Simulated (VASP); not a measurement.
# Co2Pd (P-3m1) in VASP: further runs, part 2 of 2

VASP 6.6.1.

### Step 5. Single point, PBEsol, collinear spin, ferromagnetic start (volume scaled by 1.06)

The input, INCAR:

```
PREC = Accurate ; ENCUT = 520
EDIFF = 1E-6 ; ISMEAR = -1
SIGMA = 0.05 ; LREAL = False
LASPH = True ; NELM = 150
ALGO = Normal ; ISIF = 2
LWAVE = False ; LCHARG = False
ISPIN = 2 ; MAGMOM = 0 2 2
LORBIT = 11 ; LMAXMIX = 4
GGA = PS ; NBANDS = 25
```

The input, KPOINTS:

```
regular mesh
0
Gamma
  12 12 4
```

The input, POSCAR:

```
Co2Pd
1.0
    2.6896677883      0.0000000000      0.0000000000
   -1.3448338942      2.3293206324      0.0000000000
    0.0000000000      0.0000000000      6.4432841717
Pd Co
1 2
Direct
    0.0000000000      0.0000000000      0.0000000000
    0.6666666667      0.3333333333      0.3497780000
    0.3333333333      0.6666666667      0.6502220000
```

The run is started by

```sh
$ cat potpaw_PBE.64/Pd/POTCAR potpaw_PBE.64/Co/POTCAR > POTCAR
$ mpirun -np 1 vasp_std > vasp.out
```

Wall time 1.8 min (1 thread of Intel Xeon 6975P-C, shared host); peak memory 0.24 GiB.

Results (log left out):

```
Free energy                                           : -20.9060 eV
Pressure                                              : -19.0 GPa
Largest force                                         : 0.147 eV/Å
Net moment                                            : 3.86 μB per cell
Site moments                                          : Pd +0.22; Co +1.85 μB
Valence electrons inside the program's atomic spheres : Pd 9.49; Co 7.99
```

Forces on the atoms (eV/Å):
```
Pd   0.000  0.000  0.000
Co   0.000  0.000  0.147
Co   0.000  0.000 -0.147
```

Stress tensor (GPa, compression positive):
```
-19.11   0.00   0.00
  0.00 -19.11   0.00
  0.00   0.00 -18.75
```

Levels at points of the mesh, in eV from the Fermi level:
Spin up:
| k point | band 13 | band 14 | band 15 | band 16 | band 17 | band 18 | band 19 | band 20 |
| --- | --- | --- | --- | --- | --- | --- | --- | --- |
| (0.00, 0.00, 0.00) | -1.72 | -1.72 | -1.26 | -1.26 | -1.05 | -1.05 | 10.11 | 10.43 |
| (0.50, 0.00, 0.00) | -0.72 | -0.71 | -0.04 | 1.47 | 1.79 | 2.55 | 5.98 | 7.01 |
| (0.00, 0.00, 0.50) | -1.80 | -1.59 | -1.59 | -0.75 | -0.75 | 0.35 | 5.78 | 15.93 |
| (0.50, 0.00, 0.50) | -1.03 | -0.88 | -0.04 | -0.01 | 2.20 | 2.56 | 5.59 | 9.24 |
Spin down:
```
           k point  band 8  band 9  band 10  band 11  band 12  band 13  band 14  band 15  band 16  band 17
(0.00, 0.00, 0.00)   -1.42   -1.25    -0.78    -0.78    -0.45    -0.39    -0.39     0.28     0.28     0.71
(0.50, 0.00, 0.00)   -1.25   -0.74    -0.64     0.14     0.86     0.87     0.91     1.04     2.30     2.45
(0.00, 0.00, 0.50)   -1.30   -0.79    -0.79    -0.75    -0.61    -0.61     0.22     0.22     0.41     0.89
(0.50, 0.00, 0.50)   -0.58   -0.44    -0.34     0.16     0.17     0.61     0.74     0.86     0.98     3.01
```

Caveat: the cell differs from its parent crystal (volume scaled by 1.06); the PAW data sets were made with another functional, which shifts forces and pressure a little.

### Step 6. Single point, LDA, collinear spin, ferromagnetic start

This run uses another cell than the first one, of 13.20 Å³/atom, 1.083 times its volume.

The input, INCAR:

```
SYSTEM = Co2Pd
PREC = Accurate
ENCUT = 520
EDIFF = 1E-7
ISMEAR = -1
SIGMA = 0.05
LREAL = .FALSE.
LASPH = .TRUE.
NELM = 150
ALGO = Normal
ISIF = 2
LWAVE = .FALSE.
LCHARG = .FALSE.
ISPIN = 2
MAGMOM = 0 2 2
LORBIT = 11
LMAXMIX = 4
NBANDS = 25
```

The input, KPOINTS:

```
Automatic mesh
0
G
  12 12 4
  0 0 0
```

The input, POSCAR:

```
Co2Pd
1.0
    2.6726441183      0.0000000000      0.0000000000
   -1.3363220592      2.3145777018      0.0000000000
    0.0000000000      0.0000000000      6.4025027996
Pd Co
1 2
Direct
    0.0000000000      0.0000000000      0.0000000000
    0.6666666667      0.3333333333      0.3497780000
    0.3333333333      0.6666666667      0.6502220000
```

Potentials or basis: VASP PAW LDA potentials, release 64 (Pd, Co).

The run is started by

```sh
$ cat potpaw_LDA.64/Pd/POTCAR potpaw_LDA.64/Co/POTCAR > POTCAR
$ mpirun -np 1 vasp_std > vasp.out
```

Wall time 3.1 min (1 thread of Intel Xeon Platinum 8259CL at 2.50GHz (Skylake/Cascade Lake), shared host); peak memory 0.22 GiB.

The run converged. Its results:

```yaml
Free_energy: -22.0637 eV
Pressure: -22.7 GPa
Largest_force: 0.225 eV/Å
Net_moment: 3.72 μB per cell
Site_moments: Pd +0.20; Co +1.77 μB
Valence_electrons_inside_the_program's_atomic_spheres: Pd 9.53; Co 8.04
```

Forces on the atoms (eV/Å):
```
Pd   0.000  0.000  0.000
Co   0.000  0.000  0.225
Co   0.000  0.000 -0.225
```

Stress tensor (GPa, compression positive):
```
-22.86   0.00   0.00
  0.00 -22.86   0.00
  0.00   0.00 -22.32
```

Levels at points of the mesh, in eV from the Fermi level:
Spin up:
```csv
k point,band 14,band 15,band 16,band 17,band 18,band 19
"(0.00, 0.00, 0.00)",-1.52,-1.05,-1.05,-1.02,-1.02,10.34
"(0.50, 0.00, 0.00)",-0.54,0.00,1.63,1.92,2.60,6.19
"(0.00, 0.00, 0.50)",-1.50,-1.50,-0.61,-0.61,0.40,6.01
"(0.50, 0.00, 0.50)",-0.70,0.00,0.04,2.33,2.71,5.80
```
Spin down:
| k point | band 8 | band 9 | band 10 | band 11 | band 12 | band 13 | band 14 | band 15 | band 16 | band 17 |
| --- | --- | --- | --- | --- | --- | --- | --- | --- | --- | --- |
| (0.00, 0.00, 0.00) | -1.47 | -1.28 | -0.84 | -0.84 | -0.47 | -0.41 | -0.41 | 0.22 | 0.22 | 0.69 |
| (0.50, 0.00, 0.00) | -1.28 | -0.79 | -0.69 | 0.14 | 0.83 | 0.83 | 0.91 | 1.05 | 2.43 | 2.58 |
| (0.00, 0.00, 0.50) | -1.34 | -0.83 | -0.83 | -0.80 | -0.66 | -0.66 | 0.15 | 0.15 | 0.56 | 0.88 |
| (0.50, 0.00, 0.50) | -0.62 | -0.41 | -0.37 | 0.15 | 0.26 | 0.56 | 0.73 | 0.83 | 0.96 | 3.09 |

### Step 7. Overview

| level | potentials or basis | cell | gap on the mesh (eV) | pressure (GPa) | moment (μB) | largest force (eV/Å) |
| --- | --- | --- | --- | --- | --- | --- |
| PBEsol | VASP PAW PBE potentials, release 64 (Pd, Co) | a = 2.602, b = 2.602, c = 6.234 Å, angles 90.0, 90.0, 120.0°, 3 atoms | none | -3.4 | 3.70 | - |
| PBEsol | VASP PAW PBE potentials, release 64 (Pd, Co) | a = 2.620, b = 2.620, c = 6.277 Å, angles 90.0, 90.0, 120.0°, 3 atoms | none | -7.4 | 3.74 | 0.03 |
| PBEsol | VASP PAW PBE potentials, release 64 (Pd, Co) | a = 2.655, b = 2.655, c = 6.361 Å, angles 90.0, 90.0, 120.0°, 3 atoms | none | -13.9 | 3.81 | 0.09 |
| PBEsol | VASP PAW PBE potentials, release 64 (Pd, Co) | a = 2.690, b = 2.690, c = 6.443 Å, angles 90.0, 90.0, 120.0°, 3 atoms | none | -19.0 | 3.86 | 0.15 |
| LDA | VASP PAW LDA potentials, release 64 (Pd, Co) | a = 2.673, b = 2.673, c = 6.403 Å, angles 90.0, 90.0, 120.0°, 3 atoms | none | -22.7 | 3.72 | 0.23 |

Alike in all rows: task single point; spin collinear, ferromagnetic start; k mesh 12 × 12 × 4; cutoff (eV) 520; smearing fermi-dirac 0.05 eV.

Caveats: the PAW data sets were made with another functional, which shifts forces and pressure a little (some runs).

Absolute energies hang on the potentials; compare differences alone.
